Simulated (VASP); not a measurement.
**A VASP study of SnSe (optB86b-vdW): structure first, properties next**

What structure and properties does optB86b-vdW give SnSe, and how near are they to the measured ones? The steps: full relaxation (optB86b-vdW), second relaxation, density, ELF and potential (optB86b-vdW), bands along the symmetry lines (optB86b-vdW), density of states (optB86b-vdW), vibrations at Γ (optB86b-vdW), volume scan with optB86b-vdW, fit for optB86b-vdW, optical spectrum (optB86b-vdW), core levels (optB86b-vdW), bands along the symmetry lines (optB86b-vdW + SOC), band structure (HSE06) and band structure (TB-mBJ). Left out of this account: 1 further run (relaxation: it shows nothing beyond the runs told). The start is a computed cell from the Materials Project.

Main program and level: VASP 6.6.1; optB86b-vdW; plane waves and PAW (Sn_d, Se), in the first sound run; inputs show where later runs differ.

Experimental background.

“Direct observation of double valence-band extrema and anisotropic effective masses of the thermoelectric material SnSe” (2017, arxiv:1712.09198) quotes from earlier work for SnSe, orthorhombic Pnma layered (bulk crystal, 295 K): lattice constant a (a (layer stacking direction)) 11.501 Å [literature structure used as calculation input; not this paper's sample]; lattice constant b 4.153 Å [literature structure used as calculation input; not this paper's sample]; lattice constant c 4.445 Å [literature structure used as calculation input; not this paper's sample].

For SnSe, orthorhombic (GeS-type, Pnma) (exfoliated Bridgman single crystal, 300 K), “Linear dichroism of the optical properties of SnS and SnSe van der Waals crystals” (2024, arxiv:2409.17412) gives, by optical absorption: band gap (fundamental indirect gap at room temperature) 0.89 eV [room-temperature indirect absorption onset from Tauc extrapolation; 0.99 eV at 20 K].

For SnSe, GeS-type orthorhombic (Phase I) (CVT-grown SnSe in DAC, Daphne 7373 medium, 300 K), “Topological Dirac line nodes and superconductivity coexist in SnSe at high pressure” (2016, arxiv:1608.06763) gives, by EOS fit to synchrotron XRD P-V data: bulk modulus (B0, third-order Birch-Murnaghan) 39.8 GPa [equation-of-state fit parameter, correlated with B' and V0; no uncertainty given].

Report form: the programs' logs are mostly left out.

## Step 1: Set-up

Before any relaxation, the start is as follows. Symmetry: Pnma, No. 62, orthorhombic system. The conventional cell has a = 11.664 Å, b = 4.126 Å, c = 4.701 Å, α = 90.00°, β = 90.00°, γ = 90.00°. Nearest to Sn lie 3 Se at 2.77 Å. Nearest to Se lie 3 Sn at 2.77 Å. Farther neighbours and most contacts between anions are not listed.

## Step 2: Full relaxation (optB86b-vdW)

The start need not lie at this functional's minimum. ISIF = 3 frees volume, shape and positions, and EDIFFG sets the threshold on forces and stress at which the search stops. optB86b-vdW pairs nonlocal correlation with a less repulsive exchange of B86b form. LUSE_VDW switches on a nonlocal correlation term for dispersion.

INCAR reads:

```
SYSTEM = SnSe
PREC = Accurate
ENCUT = 400
EDIFF = 1E-06
NELM = 100
ISMEAR = 0
SIGMA = 0.05
LREAL = .FALSE.
ALGO = Normal
GGA = MK
AGGAC = 0
LUSE_VDW = .TRUE.
PARAM1 = 0.1234
PARAM2 = 1
LASPH = .TRUE.
NBANDS = 49
LORBIT = 11
LWAVE = .FALSE.
LCHARG = .FALSE.
KPAR = 4
IBRION = 2
NSW = 60
ISIF = 3
EDIFFG = -0.01
```

POSCAR reads:

```
SnSe
1.0
   11.6644585000      0.0000000000      0.0000000000
    0.0000000000      4.1262509500      0.0000000000
    0.0000000000      0.0000000000      4.7009074500
Sn Se
4 4
Direct
    0.6187868500      0.7500000000      0.3765543000
    0.8812131500      0.2500000000      0.8765543000
    0.3812131500      0.2500000000      0.6234457000
    0.1187868500      0.7500000000      0.1234457000
    0.1485530300      0.2500000000      0.5091818000
    0.6485530300      0.2500000000      0.9908182000
    0.3514469700      0.7500000000      0.0091818000
    0.8514469700      0.7500000000      0.4908182000
```

KPOINTS reads:

```
Automatic mesh
0
Gamma
2 6 5
0 0 0
```

PAW data sets: Sn_d and Se (PBE family, release 64).

Command:

```bash
> mpirun -np 4 vasp_std
```

Run time: 22 min. Hardware: 4 MPI ranks of Intel Xeon 6975P-C (Granite Rapids), shared host; peak memory 2.8 GiB.

The gap is read on the k-mesh alone, so it is an upper bound where the band edges lie off the mesh. The PAW data sets were made with PBE, which is usual practice but a small mismatch for other functionals. The run keeps the 8 symmetry operations of its start, so it cannot find a distortion of lower symmetry.

Relaxation path (22 of 26):

```tsv
step	energy less that of the first step (eV)	largest force (eV/Å)	pressure (GPa)	volume (Å³)
1	0.0000	0.2358	-0.02	226.26
2	-0.0191	0.1635	-0.35	226.13
3	-0.0369	0.0634	-1.04	225.85
5	-0.0683	0.0468	-0.19	219.15
6	-0.0421	0.0432	1.46	209.31
7	-0.0707	0.0418	0.14	217.04
8	-0.0708	0.0424	0.18	216.79
9	-0.0727	0.0458	0.14	216.72
11	-0.0755	0.0944	-0.12	216.03
12	-0.0775	0.0739	-0.03	216.32
13	-0.0789	0.0588	0.07	216.10
14	-0.0797	0.0488	0.18	215.82
15	-0.0808	0.0453	0.09	216.37
16	-0.0818	0.0394	-0.19	218.00
18	-0.0826	0.0268	-0.11	217.67
19	-0.0829	0.0194	-0.06	217.68
20	-0.0830	0.0209	-0.04	217.68
21	-0.0832	0.0178	0.01	217.49
22	-0.0834	0.0197	0.04	217.16
24	-0.0836	0.0121	0.02	217.16
25	-0.0836	0.0112	-0.01	217.23
26	-0.0837	0.0089	0.00	217.20
```

```tsv
conventional cell, symmetrised	before	after	change
a (Å)	11.664	11.644	-0.2 %
b (Å)	4.126	4.177	+1.2 %
c (Å)	4.701	4.466	-5.0 %
volume (Å³/atom)	28.28	27.15	-4.0 %
```

The atoms that moved most (Å, as changes of fractional coordinates times the final cell):

```tsv
atom	dx	dy	dz	length
Se5	-0.047	0.000	0.074	0.087
Se7	0.047	0.000	0.074	0.087
Se8	0.047	0.000	-0.074	0.087
Se6	-0.047	0.000	-0.074	0.087
Sn4	-0.004	0.000	-0.072	0.072
Sn3	0.004	0.000	-0.072	0.072
Sn1	-0.004	0.000	0.072	0.072
Sn2	0.004	0.000	0.072	0.072
```

The relaxed structure:

```cif
data_structure
_symmetry_space_group_name_H-M 'P 1'
_symmetry_Int_Tables_number 1
_cell_length_a 11.6437
_cell_length_b 4.1767
_cell_length_c 4.4661
_cell_angle_alpha 90.000
_cell_angle_beta 90.000
_cell_angle_gamma 90.000
_cell_volume 217.20
loop_
_atom_site_label
_atom_site_type_symbol
_atom_site_fract_x
_atom_site_fract_y
_atom_site_fract_z
_atom_site_occupancy
Sn1 Sn 0.61847 0.75000 0.39262 1
Sn2 Sn 0.88153 0.25000 0.89262 1
Sn3 Sn 0.38153 0.25000 0.60738 1
Sn4 Sn 0.11847 0.75000 0.10738 1
Se5 Se 0.14455 0.25000 0.52567 1
Se6 Se 0.64455 0.25000 0.97433 1
Se7 Se 0.35545 0.75000 0.02567 1
Se8 Se 0.85545 0.75000 0.47433 1
```

Numbers from this step:

```
electrons                       : 80
bands                           : 49
irreducible k-points            : 24
symmetry operations             : 8
free energy (TOTEN)             : -14.34 eV
Fermi energy                    : 5.396 eV
pressure                        : -0.002209 GPa
metallic                        : no
valence top at k                : 0, 0, 0.4
conduction bottom at k          : 0, 0.3333, 0
least direct gap at k           : 0, 0.3333, 0
SCF cycles over all ionic steps : 175
gap on the k-mesh               : 0.5712 eV
least direct gap on the k-mesh  : 0.7193 eV
```

It ends with a largest force of 0.009 eV/Å and a pressure of 0.00 GPa.

## Step 3: Second relaxation

A relaxation keeps the plane waves of the cell it began with, so it is repeated from the new cell, on a basis made for it.

INCAR is that of step 2.

POSCAR reads:

```
SnSe
1.0
   11.6436649199      0.0000000000      0.0000000000
    0.0000000000      4.1767019563      0.0000000000
    0.0000000000      0.0000000000      4.4661167902
Sn Se
4 4
Direct
    0.6184713294      0.7500000000      0.3926228120
    0.8815286706      0.2500000000      0.8926228120
    0.3815286706      0.2500000000      0.6073771880
    0.1184713294      0.7500000000      0.1073771880
    0.1445454363      0.2500000000      0.5256673465
    0.6445454363      0.2500000000      0.9743326535
    0.3554545637      0.7500000000      0.0256673465
    0.8554545637      0.7500000000      0.4743326535
```

KPOINTS is that of step 2.

Command:

```bash
> mpirun -np 4 vasp_std
```

Elapsed: 1.7 min, on 4 MPI ranks; peak memory 2.7 GiB; 6 min of CPU time.

Little changed from the start: no atom moved by 0.005 Å and no cell edge by 0.1 %.

This step gave:

* Fermi energy: 5.409 eV
* pressure: 0.01852 GPa
* SCF cycles over all ionic steps: 18
* gap on the k-mesh: 0.5730 eV
* least direct gap on the k-mesh: 0.7190 eV

It ends with a largest force of 0.009 eV/Å and a pressure of 0.02 GPa. The volume moved by only 0.08 %, so the volume is settled.

## Step 4: Density, ELF and potential (optB86b-vdW)

The relaxed cell gets a fresh self-consistent run, on a basis set for its own volume, to fix the density and to check the remaining stress.

INCAR, as its differences from that of step 3:

```diff
@@ -18,7 +18,5 @@
 LWAVE = .FALSE.
-LCHARG = .FALSE.
-KPAR = 4
-IBRION = 2
-NSW = 60
-ISIF = 3
-EDIFFG = -0.01
+LCHARG = .TRUE.
+ISIF = 2
+LELF = .TRUE.
+LVHAR = .TRUE.
```

POSCAR reads:

```
SnSe
1.0
   11.6393714403      0.0000000000      0.0000000000
    0.0000000000      4.1772845642      0.0000000000
    0.0000000000      0.0000000000      4.4635356242
Sn Se
4 4
Direct
    0.6184972477      0.7500000000      0.3926841199
    0.8815027523      0.2500000000      0.8926841199
    0.3815027523      0.2500000000      0.6073158801
    0.1184972477      0.7500000000      0.1073158801
    0.1445256170      0.2500000000      0.5255879173
    0.6445256170      0.2500000000      0.9744120827
    0.3554743830      0.7500000000      0.0255879173
    0.8554743830      0.7500000000      0.4744120827
```

KPOINTS is that of step 3.

Command:

```bash
> mpirun -np 4 vasp_std
```

It took 34 s on 4 MPI ranks; peak memory 1.3 GiB.

This step gave:

```
SCF cycles                     : 13
bands                          : 52
pressure                       : 0.01241 GPa
least direct gap on the k-mesh : 0.7189 eV
```

Valence electrons inside each PAW sphere by angular momentum. Sphere charges, by row:

```tsv
atom	s (e)	p (e)	d (e)	tot (e)
Sn1	1.346	0.742	9.992	12.08
Sn2	1.346	0.742	9.992	12.08
Sn3	1.346	0.742	9.992	12.08
Sn4	1.346	0.742	9.992	12.08
Se5	1.475	2.319	0.023	3.817
Se6	1.475	2.319	0.023	3.817
Se7	1.475	2.319	0.023	3.817
Se8	1.475	2.319	0.023	3.817
```

Valence density in the ac plane at fractional y = 0.250, with atoms of Sn and Se within 0.2 Å of it. It is the smooth field of the valence electrons, not physical close to the nuclei.

Ten steps, logarithmic in the rise over the least value, from '0' (0 e/Å³) to '9' (10 e/Å³), each cell a mean:
```
100000000001110001343134333699863
100111100012222111244444323699863
111233221125664211133433212578742
113444432247997421112221111244321
123433443358997421000000000112110
124411443247986420000000000000000
023443442234664210000000000000000
012344331112222100001100000000000
001233211000110000012221000000000
000111100000000000123332110112110
000000000000000001244444221234321
100000000000000001343134323577642
```
Columns run along a (11.6 Å), rows up along c (4.5 Å). Atoms in or near the plane, at fractional coordinates: Sn at (0.88, 0.89), Sn at (0.38, 0.61), Se at (0.14, 0.53), Se at (0.64, 0.97).

Electrostatic potential energy in the ac plane at fractional y = 0.250, with atoms of Sn and Se within 0.2 Å of it. With pseudopotentials it is smooth inside the atoms' cores, unlike the true potential.

Ten even steps from '0' (-84 eV) to '9' (4 eV), each cell a mean:
```
999999999999999999954645897300048
999999999998889999974447997300048
999999999985346899998789998521369
999755799961003799999999999876789
998444479850001699999999999999999
997466479962003799999999999999999
998544489986447999999999999999999
999866799999889999999999999999999
999999999999999999999999999999999
999999999999999999998889999999999
999999999999999999975447999876799
999999999999999999954645898621369
```
Columns run along a (11.6 Å; values clipped at the 3rd and 97th percentile), rows up along c (4.5 Å). Atoms in or near the plane, at fractional coordinates: Sn at (0.88, 0.89), Sn at (0.38, 0.61), Se at (0.14, 0.53), Se at (0.64, 0.97).

ELF in the ac plane at fractional y = 0.250, with atoms of Sn and Se within 0.2 Å of it. It is the smooth field of the valence electrons, not physical close to the nuclei.

Ten even steps from '0' (0.02) to '9' (0.89), each cell a mean:
```
410011000011111015998679954312255
311355421112333213899999843312145
225899863233334322589998632322344
158999985332113531257775211233432
279987997341223552012221001122211
389965898442124552000000000011000
279987897334445551000000000000000
147999885223455520012221000000000
014688752011233200145665200011110
001344320000000001478987521234442
200011000000000003799889743345555
410000000000000015998679853433455
```
Columns run along a (11.6 Å), rows up along c (4.5 Å). Atoms in or near the plane, at fractional coordinates: Sn at (0.88, 0.89), Sn at (0.38, 0.61), Se at (0.14, 0.53), Se at (0.64, 0.97).

In this run the pressure is 0.01 GPa, small enough to go on.

## Step 5: Bands along the symmetry lines (optB86b-vdW)

The mesh alone shows little of the dispersion and can miss band extrema, so KPOINTS_OPT adds a path through the symmetry points after the self-consistent cycle.

INCAR, as its differences from that of step 4:

```diff
@@ -15,8 +15,6 @@
 LASPH = .TRUE.
-NBANDS = 49
+NBANDS = 61
 LORBIT = 11
 LWAVE = .FALSE.
-LCHARG = .TRUE.
-ISIF = 2
-LELF = .TRUE.
-LVHAR = .TRUE.
+LCHARG = .FALSE.
+KPAR = 4
```

POSCAR is that of step 4.

KPOINTS is that of step 4.

KPOINTS_OPT reads:

```
Line mode
12
Line-mode
Reciprocal
  0.00000000   0.00000000   0.00000000 GAMMA
  0.00000000   0.50000000   0.00000000 X

  0.00000000   0.50000000   0.00000000 X
  0.00000000   0.50000000   0.50000000 S

  0.00000000   0.50000000   0.50000000 S
  0.00000000   0.00000000   0.50000000 Y

  0.00000000   0.00000000   0.50000000 Y
  0.00000000   0.00000000   0.00000000 GAMMA

  0.00000000   0.00000000   0.00000000 GAMMA
  0.50000000   0.00000000   0.00000000 Z

  0.50000000   0.00000000   0.00000000 Z
  0.50000000   0.50000000   0.00000000 U

  0.50000000   0.50000000   0.00000000 U
  0.50000000   0.50000000   0.50000000 R

  0.50000000   0.50000000   0.50000000 R
  0.50000000   0.00000000   0.50000000 T

  0.50000000   0.00000000   0.50000000 T
  0.50000000   0.00000000   0.00000000 Z

  0.00000000   0.00000000   0.50000000 Y
  0.50000000   0.00000000   0.50000000 T

  0.50000000   0.50000000   0.00000000 U
  0.00000000   0.50000000   0.00000000 X

  0.00000000   0.50000000   0.50000000 S
  0.50000000   0.50000000   0.50000000 R
```

Command:

```bash
> mpirun -np 4 vasp_std
```

Run time: 2.7 min. Hardware: 4 MPI ranks; peak memory 2.8 GiB; 9.6 min of CPU time.

Spin-orbit coupling is off here; with elements this heavy it splits and shifts levels by tenths of an eV or more.

This step gave:

| Property | Result |
| --- | --- |
| bands | 61 |
| Fermi energy | 5.390 eV |
| pressure | 0.01080 GPa |
| least gap on mesh and path | 0.5203 eV |
| least direct gap on mesh and path | 0.7190 eV |
| valence top at k | 0, 0, 0.3636 |

Electronic bands along the path, in eV, zero at the valence-band top; v1 is the highest filled band, c1 the lowest empty one:

```tsv
point	v4	v3	v2	v1	c1	c2	c3	c4
Γ	-1.53	-1.25	-0.66	-0.51	0.63	2.85	3.09	3.11
0.45 of the way	-1.48	-0.79	-0.66	-0.51	0.98	1.28	2.43	2.68
X	-0.96	-0.96	-0.77	-0.77	1.02	1.02	1.28	1.28
0.45 of the way	-1.82	-1.82	-0.87	-0.87	1.17	1.17	2.69	2.69
S	-2.28	-2.28	-1.38	-1.38	2.56	2.56	3.01	3.01
0.55 of the way	-1.34	-1.34	-0.82	-0.82	1.33	1.33	2.81	2.81
Y	-0.78	-0.78	-0.25	-0.25	1.23	1.23	1.62	1.62
0.45 of the way	-1.19	-0.92	-0.58	-0.22	1.03	1.20	2.02	2.09
Γ	-1.53	-1.25	-0.66	-0.51	0.63	2.85	3.09	3.11
0.45 of the way	-1.69	-1.59	-0.61	-0.50	1.25	2.74	2.89	3.16
Z	-1.79	-1.79	-0.53	-0.53	2.50	2.50	2.73	2.73
0.45 of the way	-1.53	-1.53	-0.51	-0.51	1.81	1.81	2.57	2.57
U	-0.98	-0.98	-0.98	-0.98	1.39	1.39	1.39	1.39
0.45 of the way	-1.47	-1.47	-1.47	-1.47	2.23	2.23	2.23	2.23
R	-1.54	-1.54	-1.54	-1.54	2.45	2.45	2.45	2.45
0.45 of the way	-1.79	-1.79	-1.26	-1.26	2.26	2.26	3.16	3.16
T	-0.45	-0.45	-0.25	-0.25	1.19	1.19	1.67	1.67
0.45 of the way	-1.21	-1.21	-0.53	-0.53	1.79	1.79	2.40	2.40
Z	-1.79	-1.79	-0.53	-0.53	2.50	2.50	2.73	2.73
jump to Y	-0.78	-0.78	-0.25	-0.25	1.23	1.23	1.62	1.62
0.45 of the way	-0.59	-0.59	-0.23	-0.23	1.16	1.16	1.69	1.69
T	-0.45	-0.45	-0.25	-0.25	1.19	1.19	1.67	1.67
jump to U	-0.98	-0.98	-0.98	-0.98	1.39	1.39	1.39	1.39
0.45 of the way	-1.03	-1.03	-0.85	-0.85	1.17	1.17	1.44	1.44
X	-0.96	-0.96	-0.77	-0.77	1.02	1.02	1.28	1.28
jump to S	-2.28	-2.28	-1.38	-1.38	2.56	2.56	3.01	3.01
```

Of the projections kept (Sn, Se), the largest for each band there; the rest of the weight can lie on other orbitals:

```tsv
point	v4	v3	v2	v1	c1	c2	c3	c4
Γ	Se 0.83	Se 0.60	Se 0.76	Se 0.73	Sn 0.87	Sn 0.68	Sn 0.62	Sn 0.61
X	Se 0.53	Se 0.53	Se 0.51	Se 0.51	Sn 0.69	Sn 0.69	Sn 0.61	Sn 0.61
S	Se 0.59	Se 0.59	Se 0.70	Se 0.70	Sn 0.67	Sn 0.67	Se 0.51	Se 0.51
Y	Sn 0.51	Sn 0.51	Se 0.51	Se 0.51	Sn 0.71	Sn 0.71	Sn 0.55	Sn 0.55
Γ	Se 0.83	Se 0.60	Se 0.76	Se 0.73	Sn 0.87	Sn 0.68	Sn 0.62	Sn 0.61
Z	Se 0.80	Se 0.80	Se 0.77	Se 0.77	Sn 0.65	Sn 0.65	Sn 0.72	Sn 0.72
```

The path lowers the gap by 0.05 eV against the mesh alone, so a band edge lies off the mesh.

## Step 6: Density of states (optB86b-vdW)

A density of states needs more k-points than a total energy; ISMEAR = -5 takes tetrahedra, and LORBIT projects the states on the PAW spheres. The mesh is finer than in the run before.

INCAR, as its differences from that of step 5:

```diff
@@ -5,3 +5,3 @@
 NELM = 100
-ISMEAR = 0
+ISMEAR = -5
 SIGMA = 0.05
@@ -20 +20,2 @@
 KPAR = 4
+NEDOS = 2001
```

POSCAR is that of step 5.

KPOINTS reads:

```
Automatic mesh
0
Gamma
3 8 8
0 0 0
```

Command:

```bash
> mpirun -np 4 vasp_std
```

Elapsed: 99 s, on 4 MPI ranks; peak memory 3.3 GiB; 5.8 min of CPU time.

This step gave:

```
irreducible k-points           : 50
free energy (TOTEN)            : -14.37 eV
Fermi energy                   : 5.163 eV
pressure                       : -0.04980 GPa
valence top at k               : 0, 0, 0.375
conduction bottom at k         : 0, 0.375, 0
least direct gap at k          : 0, 0, 0.375
gap on the k-mesh              : 0.6471 eV
least direct gap on the k-mesh : 0.8824 eV
```

The density of states has structure finer than the step of the table below, so its rows give means over 0.5 eV, whole bins alone (the curve runs from -12.0 to 2.33 eV). Peaks (eV: height): total -6.51: 7.51, -1.84: 8.97, -0.61: 8.78, -0.47: 8.57; Se p -2.27: 2.64, -1.84: 3.66, -0.61: 3.38, -0.47: 3.48; Sn p -3.49: 0.892, -1.84: 0.872, 1.76: 1.71, 2.26: 1.72; Sn s -7.51: 2.50, -7.01: 2.68, -6.51: 3.66, -0.61: 1.18; Se s -6.51: 0.339, -1.19: 0.0501, 1.76: 0.205.

States under -12.0 eV and over 2.3 eV are left out. Density of states against energy, zero at the valence-band top; means over each step; values in states/eV/cell:

```tsv
energy (eV)	total	Se p	Sn p	Sn s	Se s	Sn d	Se d
-8.5	0	0	0	0	0	0	0
-8.0	0.509	0.0418	0.00261	0.242	0.0125	8.5e-4	8.7e-4
-7.5	3.75	0.329	0.0243	1.84	0.0969	0.00746	0.00969
-7.0	4.46	0.409	0.0477	2.21	0.161	0.00850	0.0149
-6.5	4.99	0.512	0.0765	2.40	0.256	0.0112	0.0161
-6.0	1.43	0.134	0.0202	0.655	0.157	0.00353	0.00156
-5.5	0.760	0.0628	0.0123	0.352	0.106	0.00109	4.4e-4
-5.0	0.0922	0.0129	0.00527	0.0300	0.00980	8.4e-5	9.6e-6
-4.5	2.04	0.552	0.300	0.0513	0.0129	0.0104	0.00295
-4.0	4.05	1.16	0.581	0.0983	0.0233	0.0284	0.00825
-3.5	5.38	1.69	0.748	0.104	0.0339	0.0480	0.0129
-3.0	5.70	1.92	0.761	0.125	0.0368	0.0597	0.0163
-2.5	6.49	2.36	0.793	0.168	0.0424	0.0841	0.0219
-2.0	6.83	2.70	0.709	0.240	0.0315	0.103	0.0214
-1.5	6.09	2.47	0.571	0.355	0.0259	0.0979	0.0181
-1.0	6.01	2.10	0.632	0.721	0.0458	0.0723	0.0207
-0.5	5.10	1.96	0.408	0.700	0.0289	0.0558	0.0149
0.0	0.173	0.0685	0.0101	0.0271	9.6e-4	0.00226	5.0e-4
0.5	0.0104	8.2e-4	0.00330	6.1e-4	3.5e-4	6.5e-5	1.9e-4
1.0	1.59	0.152	0.463	0.0927	0.0696	0.0173	0.0298
1.5	4.31	0.482	1.28	0.200	0.178	0.0522	0.0816
2.0	5.10	0.622	1.59	0.153	0.168	0.0735	0.108
```

The gap on this mesh is 0.65 eV, over the 0.52 eV of the band run, since this mesh misses a band edge. In the top eV of the valence band the largest shares in the PAW spheres are Se p 37 %, Sn s 14 % and Sn p 9 %; in the lowest eV of the conduction band, Sn p 29 %, Se p 11 % and Sn s 5 %. The rest lies in smaller channels or between the spheres.

[end of part 1 of 3]

[Lines on the potential files, build, host, timing and source positions are cut from VASP's logs without a mark.]

[Logs are printed without paths, hosts, clocks, repeated set-up lines and the standing remarks that a program may print on its own settings, such as how far it seeks lower states.]

[Hosts, paths, dates, database ids (printed as entryN), source tags and the programs' standing remarks are cut or masked in the printed files.]

[A measured line is paired with the nearest computed mode of its activity, which favours agreement.]

[In band tables of VASP the shares of atoms and orbitals are scaled to a sum of 1 inside the atoms' spheres.]
